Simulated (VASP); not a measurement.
# CsRb in VASP: a series of runs

Runs on CsRb. Level: PBEsol. Tasks: single point, relaxation of cell and atoms.

All numbers are computed with VASP 6.6.1; they aren't measurements. Logs are shortened: lines on timing, memory, paths and dates and some standing lists are left out, and cuts for length are marked.

## 1. The cell of the first run

The typed cell holds 2 atoms: a = 3.091 Å, b = 3.091 Å, c = 4.361 Å, α = 90.00°, β = 90.00°, γ = 90.01°.

## 2. Single point, PBEsol

INCAR reads:

```
ALGO = Fast
EDIFF = 1E-7
ENCUT = 520
GGA = PS
ISIF = 2
ISMEAR = 0
LASPH = True
LCHARG = True
LELF = True
LREAL = False
LVHAR = True
LWAVE = False
NBANDS = 16
NELM = 60
PREC = Accurate
SIGMA = 0.1
```

KPOINTS reads:

```
k-points
0
Gamma
  14 14 10
```

POSCAR reads:

```
CsRb
1.0
    2.1856148048     -2.1859154950      0.0000000000
    2.1856148048      2.1859154950      0.0000000000
    0.0000000000      0.0000000000      4.3612398238
Cs Rb
1 1
Direct
    0.0000000000      0.0000000000      0.0000000000
    0.5000000000      0.5000000000      0.5000000000
```

Potentials or basis: VASP PAW PBE potentials, release 64 (Cs_sv, Rb_sv).

The run is started by

```
cat potpaw_PBE.64/Cs_sv/POTCAR potpaw_PBE.64/Rb_sv/POTCAR > POTCAR
mpirun -np 1 vasp_std > vasp.out
```

OUTCAR:

```text
EDIFF = 1E-7
   ENCUT = 520
   GGA = PS
   ISIF = 2
   ISMEAR = 0
   LASPH = True
   LREAL = False
   NELM = 60
   PREC = Accurate

 ion  position               nearest neighbor table
   1  0.000  0.000  0.000-   2 3.09   2 3.09   2 3.09   2 3.09   2 3.09   2 3.09   2 3.09   2 3.09

   2  0.500  0.500  0.500-   1 3.09   1 3.09   1 3.09   1 3.09   1 3.09   1 3.09   1 3.09   1 3.09

  LATTYP: Found a base centered orthorhombic cell.
 ALAT       =     4.3712296096
 B/A-ratio  =     1.0001375769
 C/A-ratio  =     0.9977146509

  Lattice vectors:

 A1 = (   2.1856148048,  -2.1859154950,   0.0000000000)
 A2 = (   2.1856148048,   2.1859154950,   0.0000000000)
 A3 = (   0.0000000000,   0.0000000000,   4.3612398238)

Analysis of symmetry for initial positions (statically):
=====================================================================
 Subroutine PRICEL returns:
 Original cell was already a primitive cell.

 Routine SETGRP: Setting up the symmetry group for a
 base centered orthorhombic supercell.

 Subroutine GETGRP returns: Found  8 space group operations
 (whereof  8 operations were pure point group operations)
 out of a pool of  8 trial point group operations.

The static configuration has the point symmetry D_2h.

Analysis of symmetry for dynamics (positions and initial velocities):
=====================================================================
 Subroutine PRICEL returns:
 Original cell was already a primitive cell.

 Routine SETGRP: Setting up the symmetry group for a
 base centered orthorhombic supercell.

 Subroutine GETGRP returns: Found  8 space group operations
 (whereof  8 operations were pure point group operations)
 out of a pool of  8 trial point group operations.

The dynamic configuration has the point symmetry D_2h.

 Subroutine INISYM returns: Found  8 space group operations
 (whereof  8 operations are pure point group operations),
 and found     1 'primitive' translations

----------------------------------------------------------------------------------------

                                     Primitive cell

  volume of cell :      41.6723

  direct lattice vectors                    reciprocal lattice vectors
     2.185614805 -2.185915495  0.000000000     0.228768582 -0.228737113  0.000000000
     2.185614805  2.185915495  0.000000000     0.228768582  0.228737113  0.000000000
     0.000000000  0.000000000  4.361239824     0.000000000  0.000000000  0.229292596
[... 78 lines left out ...]
   ISPIN  =      1    spin polarized calculation?
   LNONCOLLINEAR =      F non collinear calculations
   LSORBIT =      F    spin-orbit coupling
   LASPH  =      T    aspherical Exc in radial PAW
   ENCUT  =  520.0 eV  38.22 Ry    6.18 a.u.   5.75  5.75  8.11*2*pi/ulx,y,z
   NELM   =     60;   NELMIN=  2; NELMDL= -5     # of ELM steps
   EDIFF  = 0.1E-06   stopping-criterion for ELM
   LREAL  =      F    real-space projection
   EDIFFG = 0.1E-05   stopping-criterion for IOM
   NSW    =      0    number of steps for IOM
   IBRION =     -1    ionic relax: 0-MD 1-quasi-New 2-CG
   NFREE  =      0    steps in history (QN), initial steepest desc. (CG)
   ISIF   =      2    stress and relaxation
   ISYM   =      2    0-nonsym 1-usesym 2-fastsym
   POTIM  = 0.5000    time-step for ionic-motion
   TEBEG  =    0.0;   TEEND  =   0.0 temperature during run
   PSTRESS=    0.0 pullay stress
   NELECT =      18.0000    total number of electrons
   NUPDOWN=      -1.0000    fix difference up-down
   EMIN   =  10.00;   EMAX   =-10.00  energy-range for DOS
   EFERMI =   0.00;   METHOD = LEGACY
   ISMEAR =     0;   SIGMA  =   0.10  broadening in eV -4-tet -1-fermi 0-gaus
   EFERMI_NEDOS =   21; number of points for ismear=-14 and -15
   IALGO  =     68    algorithm
   IMIX   =      4    mixing-type and parameters
     AMIX     =   0.40;   BMIX     =  1.00
     AMIX_MAG =   1.60;   BMIX_MAG =  1.00
  volume/ion in A,a.u.               =      20.84       140.61
  Fermi-wavevector in a.u.,A,eV,Ry     =   1.237514  2.338562 20.836508  1.531440
  Thomas-Fermi vector in A             =   2.372078
   LORBIT       =      0    0 simple, 1 ext, 2 COOP (PROOUT), +10 PAW based schemes
   GGA     = PS    functional components
   LHFCALC =     F    Hartree Fock is set to
   AEXX    =    0.0000 exact exchange contribution
   IVDW    =     0    specifies the selected vdW correction
   LEPSILON=     F    determine dielectric tensor
   LRPA    =     F    only Hartree local field effects (RPA)
 non-spin polarized calculation
 RMM-DIIS sequential band-by-band and
 Gauss-broadening in eV      SIGMA  =   0.10
  energy-cutoff  :      520.00
  volume of cell :       41.67
 maximum number of plane-waves:      1144
   NGX = 11   NGY = 11   NGZ = 17

 number of electron      18.0000001 magnetization

 Free energy of the ion-electron system (eV)
  ---------------------------------------------------
  ext. energy  EPLUGINS =         0.00000000
  ---------------------------------------------------
  free energy    TOTEN  =         3.41710503 eV

  energy without entropy =        3.42528194  energy(sigma->0) =        3.42119348

 E-fermi :   8.2264     XC(G=0): -11.6616

 val. band max:        8.2262389239   @ k =   0.3571   0.2143   0.2000
 cond. band min:       8.2282414696   @ k =   0.5000   0.2857   0.1000
 fundamental gap:      0.0020025457
 Fermi energy:         8.2264269928

 k-point     1 :       0.0000    0.0000    0.0000
  band No.  band energies     occupation
      1     -21.9619      2.00000
      2     -16.8304      2.00000
      3      -7.7012      2.00000
      4      -4.7979      2.00000
      5      -4.7972      2.00000
      6      -1.2794      2.00000
[... 433 lines left out ...]
      3      -6.6900      2.00000
      4      -6.4770      2.00000
      5      -5.1784      2.00000
      6      -3.7198      2.00000
[... 8 lines left out ...]
     15      14.7857      0.00000
     16      14.8049      0.00000

 [... further k-points ...]
[... 5 lines left out ...]
  --------------------------------------------------------------------------------------
  -------------------------------------------------------------------------------------
  Total       10.9393910     10.9378028     10.9032453     -0.0000000      0.0000000      0.0000000
  in kB      420.5878958    420.5268331    419.1982008     -0.0000000      0.0000000      0.0000000
  external PRESSURE =     420.1043099 kB  Pullay stress =       0.0000000 kB

 VOLUME and BASIS-vectors are now :
 -----------------------------------------------------------------------------
  energy-cutoff  :      520.00
  volume of cell :       41.67
      direct lattice vectors                 reciprocal lattice vectors
     2.185614805 -2.185915495  0.000000000     0.228768582 -0.228737113  0.000000000
     2.185614805  2.185915495  0.000000000     0.228768582  0.228737113  0.000000000
     0.000000000  0.000000000  4.361239824     0.000000000  0.000000000  0.229292596

 POSITION                                       TOTAL-FORCE (eV/Angst)
 -----------------------------------------------------------------------------------
      0.00000      0.00000      0.00000        -0.000000      0.000000      0.000000
      2.18561      0.00000      2.18062         0.000000     -0.000000      0.000000
 -----------------------------------------------------------------------------------
    total drift:                                0.000000      0.000000     -0.000000

  FREE ENERGIE OF THE ION-ELECTRON SYSTEM (eV)
  ---------------------------------------------------
  free  energy   TOTEN  =         3.4171050284 eV

  energy  without entropy=        3.4252819395  energy(sigma->0) =        3.42119348
```

Run time: 6 min. Hardware: 1 thread of Oxide Virtual Turin-like, shared host; peak memory 0.29 GiB.

What came out:

```yaml
Free_energy: 3.4171 eV
Pressure: 42.0 GPa
Band_gap_on_the_k_mesh: zero (band 9 reaches 9.77 eV, above the bottom of band 10 at 6.14 eV)
```

Stress tensor (GPa, compression positive):
```
42.06  0.00  0.00
 0.00 42.05  0.00
 0.00  0.00 41.92
```

Levels at points of the mesh, in eV from the Fermi level:
```tsv
k point	band 7	band 8	band 9	band 10	band 11	band 12
(0.00, 0.00, 0.00)	-8.61	-8.61	-2.86	-1.72	0.61	3.90
(0.50, 0.00, 0.00)	-11.71	-8.43	1.07	1.16	2.62	4.17
(0.50, 0.50, 0.00)	-11.95	-10.52	-3.26	-2.09	-1.66	-1.66
(0.00, 0.00, 0.50)	-9.19	-9.19	-0.23	0.51	0.77	0.79
(0.50, 0.00, 0.50)	-9.72	-8.33	-1.36	0.53	3.10	3.12
(0.50, 0.50, 0.50)	-13.47	-11.40	-0.60	1.85	2.87	2.87
```

Caveat: the PAW data sets were made with another functional, which shifts forces and pressure a little; spin-orbit coupling is left out, which moves the levels of the heavy elements.

## 3. Single point, PBEsol

This run uses another cell than the first one, of 35.04 Å³/atom, 1.682 times its volume.

INCAR reads:

```
SYSTEM = CsRb
PREC = Accurate
ENCUT = 520
EDIFF = 1E-6
ISMEAR = 0
SIGMA = 0.1
LREAL = .FALSE.
LASPH = .TRUE.
NELM = 100
ALGO = Fast
ISIF = 2
LWAVE = .FALSE.
LCHARG = .FALSE.
GGA = PS
NBANDS = 16
```

KPOINTS reads:

```
Automatic mesh
0
G
  12 12 8
  0 0 0
```

POSCAR reads:

```
CsRb
1.0
    2.4725502889     -2.4745943017      0.0000000000
    2.4725502889      2.4745943017      0.0000000000
    0.0000000000      0.0000000000      5.7272488835
Cs Rb
1 1
Direct
    0.0000000000      0.0000000000      0.0000000000
    0.5000000000      0.5000000000      0.5000000000
```

Potentials or basis: VASP PAW PBE potentials, release 64 (Cs_sv, Rb_sv).

The run is started by

```
cat potpaw_PBE.64/Cs_sv/POTCAR potpaw_PBE.64/Rb_sv/POTCAR > POTCAR
mpirun -np 1 vasp_std > vasp.out
```

Wall time 6 min (1 thread of Oxide Virtual Turin-like, shared host); peak memory 0.33 GiB.

The run converged. Its results:

```yaml
Free_energy: 0.0708 eV
Pressure: 10.2 GPa
Band_gap_on_the_k_mesh: zero (band 9 reaches 5.21 eV, above the bottom of band 10 at 3.63 eV)
```

Stress tensor (GPa, compression positive):
```
10.18  0.00  0.00
 0.00 10.18  0.00
 0.00  0.00 10.10
```

Levels at points of the mesh, in eV from the Fermi level:
| k point | band 6 | band 7 | band 8 | band 9 | band 10 | band 11 | band 12 | band 13 |
| --- | --- | --- | --- | --- | --- | --- | --- | --- |
| (0.00, 0.00, 0.00) | -10.69 | -9.62 | -9.62 | -2.40 | -0.81 | 0.25 | 3.01 | 4.11 |
| (0.50, 0.00, 0.00) | -12.29 | -10.83 | -9.35 | 0.76 | 1.14 | 1.34 | 1.64 | 2.45 |
| (0.50, 0.50, 0.00) | -11.67 | -11.66 | -10.38 | -1.71 | -0.77 | -0.16 | -0.16 | 6.04 |
| (0.00, 0.00, 0.50) | -11.30 | -9.66 | -9.66 | -0.61 | -0.34 | 0.74 | 1.89 | 2.13 |
| (0.50, 0.00, 0.50) | -11.80 | -10.56 | -9.34 | -1.13 | -0.03 | 2.18 | 2.92 | 3.46 |
| (0.50, 0.50, 0.50) | -11.81 | -11.81 | -10.45 | -0.96 | 0.49 | 1.44 | 1.45 | 2.78 |

Caveat: the PAW data sets were made with another functional, which shifts forces and pressure a little; spin-orbit coupling is left out, which moves the levels of the heavy elements.

## 4. Relaxation of cell and atoms, PBEsol, target pressure 20 GPa, at which the enthalpy is minimised

This run uses another cell than the first one, of 32.35 Å³/atom, 1.553 times its volume.

INCAR reads:

```
SYSTEM = CsRb
PREC = Accurate
ENCUT = 600
EDIFF = 1E-6
ISMEAR = 0
SIGMA = 0.1
LREAL = .FALSE.
LASPH = .TRUE.
NELM = 80
ALGO = Fast
ISIF = 3
LWAVE = .FALSE.
LCHARG = .FALSE.
GGA = PS
IBRION = 2
NSW = 70
EDIFFG = -0.008
PSTRESS = 200.0
```

KPOINTS reads:

```
regular mesh
0
G
  12 12 8
  0 0 0
```

POSCAR reads:

```
CsRb
1.0
    2.4074869808     -2.4094772070      0.0000000000
    2.4074869808      2.4094772070      0.0000000000
    0.0000000000      0.0000000000      5.5765406208
Cs Rb
1 1
Direct
    0.0000000000      0.0000000000      0.0000000000
    0.5000000000      0.5000000000      0.5000000000
```

Potentials or basis: VASP PAW PBE potentials, release 64 (Cs_sv, Rb_sv).

The run is started by

```
cat potpaw_PBE.64/Cs_sv/POTCAR potpaw_PBE.64/Rb_sv/POTCAR > POTCAR
mpirun -np 1 vasp_std > vasp.out
```

OUTCAR:

```text
SYSTEM = CsRb
   PREC = Accurate
   ENCUT = 600
   EDIFF = 1E-6
   ISMEAR = 0
   LREAL = .FALSE.
   LASPH = .TRUE.
   NELM = 80
   ISIF = 3
   GGA = PS
   IBRION = 2
   NSW = 70
   EDIFFG = -0.008
   PSTRESS = 200.0

 ion  position               nearest neighbor table
   1  0.000  0.000  0.000-   2 3.68   2 3.68   2 3.68   2 3.68   2 3.69   2 3.69   2 3.69   2 3.69

   2  0.500  0.500  0.500-   1 3.68   1 3.68   1 3.68   1 3.68   1 3.69   1 3.69   1 3.69   1 3.69

  LATTYP: Found a base centered orthorhombic cell.
 ALAT       =     4.8149739616
 B/A-ratio  =     1.0008266820
 C/A-ratio  =     1.1581663090

  Lattice vectors:

 A1 = (   2.4074869808,  -2.4094772070,   0.0000000000)
 A2 = (   2.4074869808,   2.4094772070,   0.0000000000)
 A3 = (   0.0000000000,   0.0000000000,   5.5765406208)

[... 186 lines left out ...]
  band No.  band energies     occupation
      1     -24.2484      2.00000
      2     -19.4178      2.00000
      3      -9.0256      2.00000
      4      -7.6967      2.00000
      5      -7.6956      2.00000
      6      -5.7228      2.00000
      7      -4.5464      2.00000
      8      -4.5447      2.00000
      9       2.6476      2.00000
     10       4.0709      2.00000
     11       5.0174      0.34738
     12       7.9269      0.00000
     13       9.1282      0.00000
[... 671 lines left out ...]
--------------------------------------- Ionic step        9  -------------------------------------------

 number of electron      17.9999999 magnetization

 Free energy of the ion-electron system (eV)
  ---------------------------------------------------
  ext. energy  EPLUGINS =         0.00000000
  ---------------------------------------------------
  free energy    TOTEN  =         1.74105690 eV

  energy without entropy =        1.74895274  energy(sigma->0) =        1.74500482

 E-fermi :   6.6584     XC(G=0): -10.6455

 val. band max:        6.6583359436   @ k =   0.2500   0.2500   0.0000
 cond. band min:       6.6608570667   @ k =   0.5000   0.5000   0.2500
 fundamental gap:      0.0025211231
 Fermi energy:         6.6584483472

 k-point     1 :       0.0000    0.0000    0.0000
  band No.  band energies     occupation
      1     -22.9741      2.00000
      2     -18.0803      2.00000
      3      -8.2719      2.00000
      4      -6.2733      2.00000
      5      -6.2698      2.00000
      6      -3.5425      2.00000
      7      -2.6437      2.00000
      8      -2.6417      2.00000
      9       4.3749      2.00000
     10       5.6567      2.00000
     11       5.7723      2.00000
     12      10.2383      0.00000
     13      10.4298      0.00000
[... 401 lines left out ...]
  energy  without entropy=        1.7489527391  energy(sigma->0) =        1.74500482

  enthalpy is  TOTEN    =         8.1005389884 eV   P V=        6.3594820862

 reached required accuracy - stopping structural energy minimisation
```

OSZICAR:

```text
N       E                     dE             d eps       ncg     rms          rms(c)
DAV:   1     0.109924817390E+03    0.10992E+03   -0.92241E+03  5590   0.138E+03
DAV:   2     0.714209922874E+01   -0.10278E+03   -0.99059E+02  8222   0.226E+02
DAV:   3     0.485974025501E+00   -0.66561E+01   -0.64883E+01  7394   0.543E+01
[... 95 lines left out ...]
RMM:   4     0.174108575873E+01   -0.66740E-04   -0.67729E-04  6044   0.197E-01    0.198E-02
RMM:   5     0.174106490577E+01   -0.20853E-04   -0.15521E-04  7119   0.759E-02    0.102E-02
RMM:   6     0.174105891962E+01   -0.59862E-05   -0.34852E-05  6963   0.322E-02    0.594E-03
RMM:   7     0.174105726962E+01   -0.16500E-05   -0.10482E-05  6053   0.168E-02    0.276E-03
RMM:   8     0.174105690223E+01   -0.36739E-06   -0.28628E-06  4563   0.934E-03
   9 F= 0.81005390E+01 E0= 0.81044869E+01  d E =-.549995E-03
```

Wall time 34 min (1 thread of Oxide Virtual Turin-like, shared host); peak memory 0.36 GiB.

Results:

| Property | Result |
| --- | --- |
| Free energy | 1.7411 eV |
| Relaxed volume | 25.47 Å³/atom |
| Relaxed cell | a = 3.277 Å, b = 3.277 Å, c = 4.744 Å, α = 90.00°, β = 90.00°, γ = 90.07° |
| Space group after relaxing (to 0.05 Å) | P4/mmm (No. 123) |
| Energy change on relaxing (the enthalpy is what falls) | +649.2 meV/atom |
| Ionic steps | 9 |
| Pressure after relaxing | 20.0 GPa |
| Band gap on the k mesh | zero (band 9 reaches 8.35 eV, above the bottom of band 10 at 5.06 eV) |

Step by step:
| step | energy change (eV) | largest force (eV/Å) | pressure (GPa) | volume (Å³) |
| --- | --- | --- | --- | --- |
| 1 | 0.0000 | 0.0000 | 12.00 | 64.70 |
| 2 | 1.3808 | 0.0000 | 21.42 | 50.72 |
| 3 | 1.2197 | 0.0000 | 19.99 | 51.97 |
| 4 | 1.2372 | 0.0000 | 20.02 | 51.69 |
| 5 | 1.3277 | 0.0000 | 20.39 | 50.72 |
| 6 | 1.3554 | 0.0000 | 20.54 | 50.50 |
| 7 | 1.3435 | 0.0000 | 20.47 | 50.59 |
| 8 | 1.2336 | 0.0000 | 19.34 | 51.47 |
| 9 | 1.2984 | 0.0000 | 20.00 | 50.95 |

Final structure:
```yaml
crystal:
  lattice:
    - [2.31576, -2.31863, 0.00000]
    - [2.31576, 2.31863, 0.00000]
    - [0.00000, 0.00000, 4.74402]
  atoms:
    - { symbol: Cs, position: [0.00000, 0.00000, 0.00000] }
    - { symbol: Rb, position: [0.50000, 0.50000, 0.50000] }
```

Levels at points of the mesh, in eV from the Fermi level:
| k point | band 5 | band 6 | band 7 | band 8 | band 9 | band 10 | band 11 | band 12 | band 13 |
| --- | --- | --- | --- | --- | --- | --- | --- | --- | --- |
| (0.00, 0.00, 0.00) | -12.93 | -10.20 | -9.30 | -9.30 | -2.28 | -1.00 | -0.89 | 3.58 | 3.77 |
| (0.50, 0.00, 0.00) | -13.33 | -12.59 | -11.36 | -9.05 | 1.17 | 1.41 | 1.77 | 2.56 | 3.77 |
| (0.50, 0.50, 0.00) | -13.43 | -11.93 | -11.92 | -10.57 | -2.69 | -1.60 | -1.07 | -1.07 | 8.75 |
| (0.00, 0.00, 0.50) | -12.81 | -11.96 | -9.56 | -9.56 | 0.09 | 0.34 | 0.43 | 1.04 | 4.58 |
| (0.50, 0.00, 0.50) | -12.58 | -11.53 | -10.27 | -9.01 | -1.38 | 0.13 | 2.70 | 3.15 | 3.23 |
| (0.50, 0.50, 0.50) | -13.62 | -12.73 | -12.72 | -11.01 | -0.89 | 1.16 | 2.05 | 2.06 | 3.74 |

Caveat: the cell is relaxed towards a set pressure, so the enthalpy falls and the energy may rise; the volume moved by over 15 % at a fixed basis, so the end points are rough; the PAW data sets were made with another functional, which shifts forces and pressure a little; spin-orbit coupling is left out, which moves the levels of the heavy elements.

## 5. Overview

| task | cell | k mesh | cutoff (eV) | gap on the mesh (eV) | pressure (GPa) |
| --- | --- | --- | --- | --- | --- |
| single point | a = 3.091, b = 3.091, c = 4.361 Å, 2 atoms | 14 × 14 × 10 | 520 | none | 42.0 |
| single point | a = 3.498, b = 3.498, c = 5.727 Å, 2 atoms | 12 × 12 × 8 | 520 | none | 10.2 |
| relaxation of cell and atoms | relaxed to 20 GPa from a = 3.406, b = 3.406, c = 5.577 Å, 2 atoms | 12 × 12 × 8 | 600 | none | 20.0 |

Alike in all rows: level PBEsol; potentials or basis VASP PAW PBE potentials, release 64 (Cs_sv, Rb_sv); no spin polarisation; smearing gaussian 0.1 eV.

Caveats: the PAW data sets were made with another functional, which shifts forces and pressure a little; spin-orbit coupling is left out, which moves the levels of the heavy elements; the cell is relaxed towards a set pressure, so the enthalpy falls and the energy may rise (some runs); the volume moved by over 15 % at a fixed basis, so the end points are rough (some runs).

Absolute energies hang on the potentials; compare differences alone.
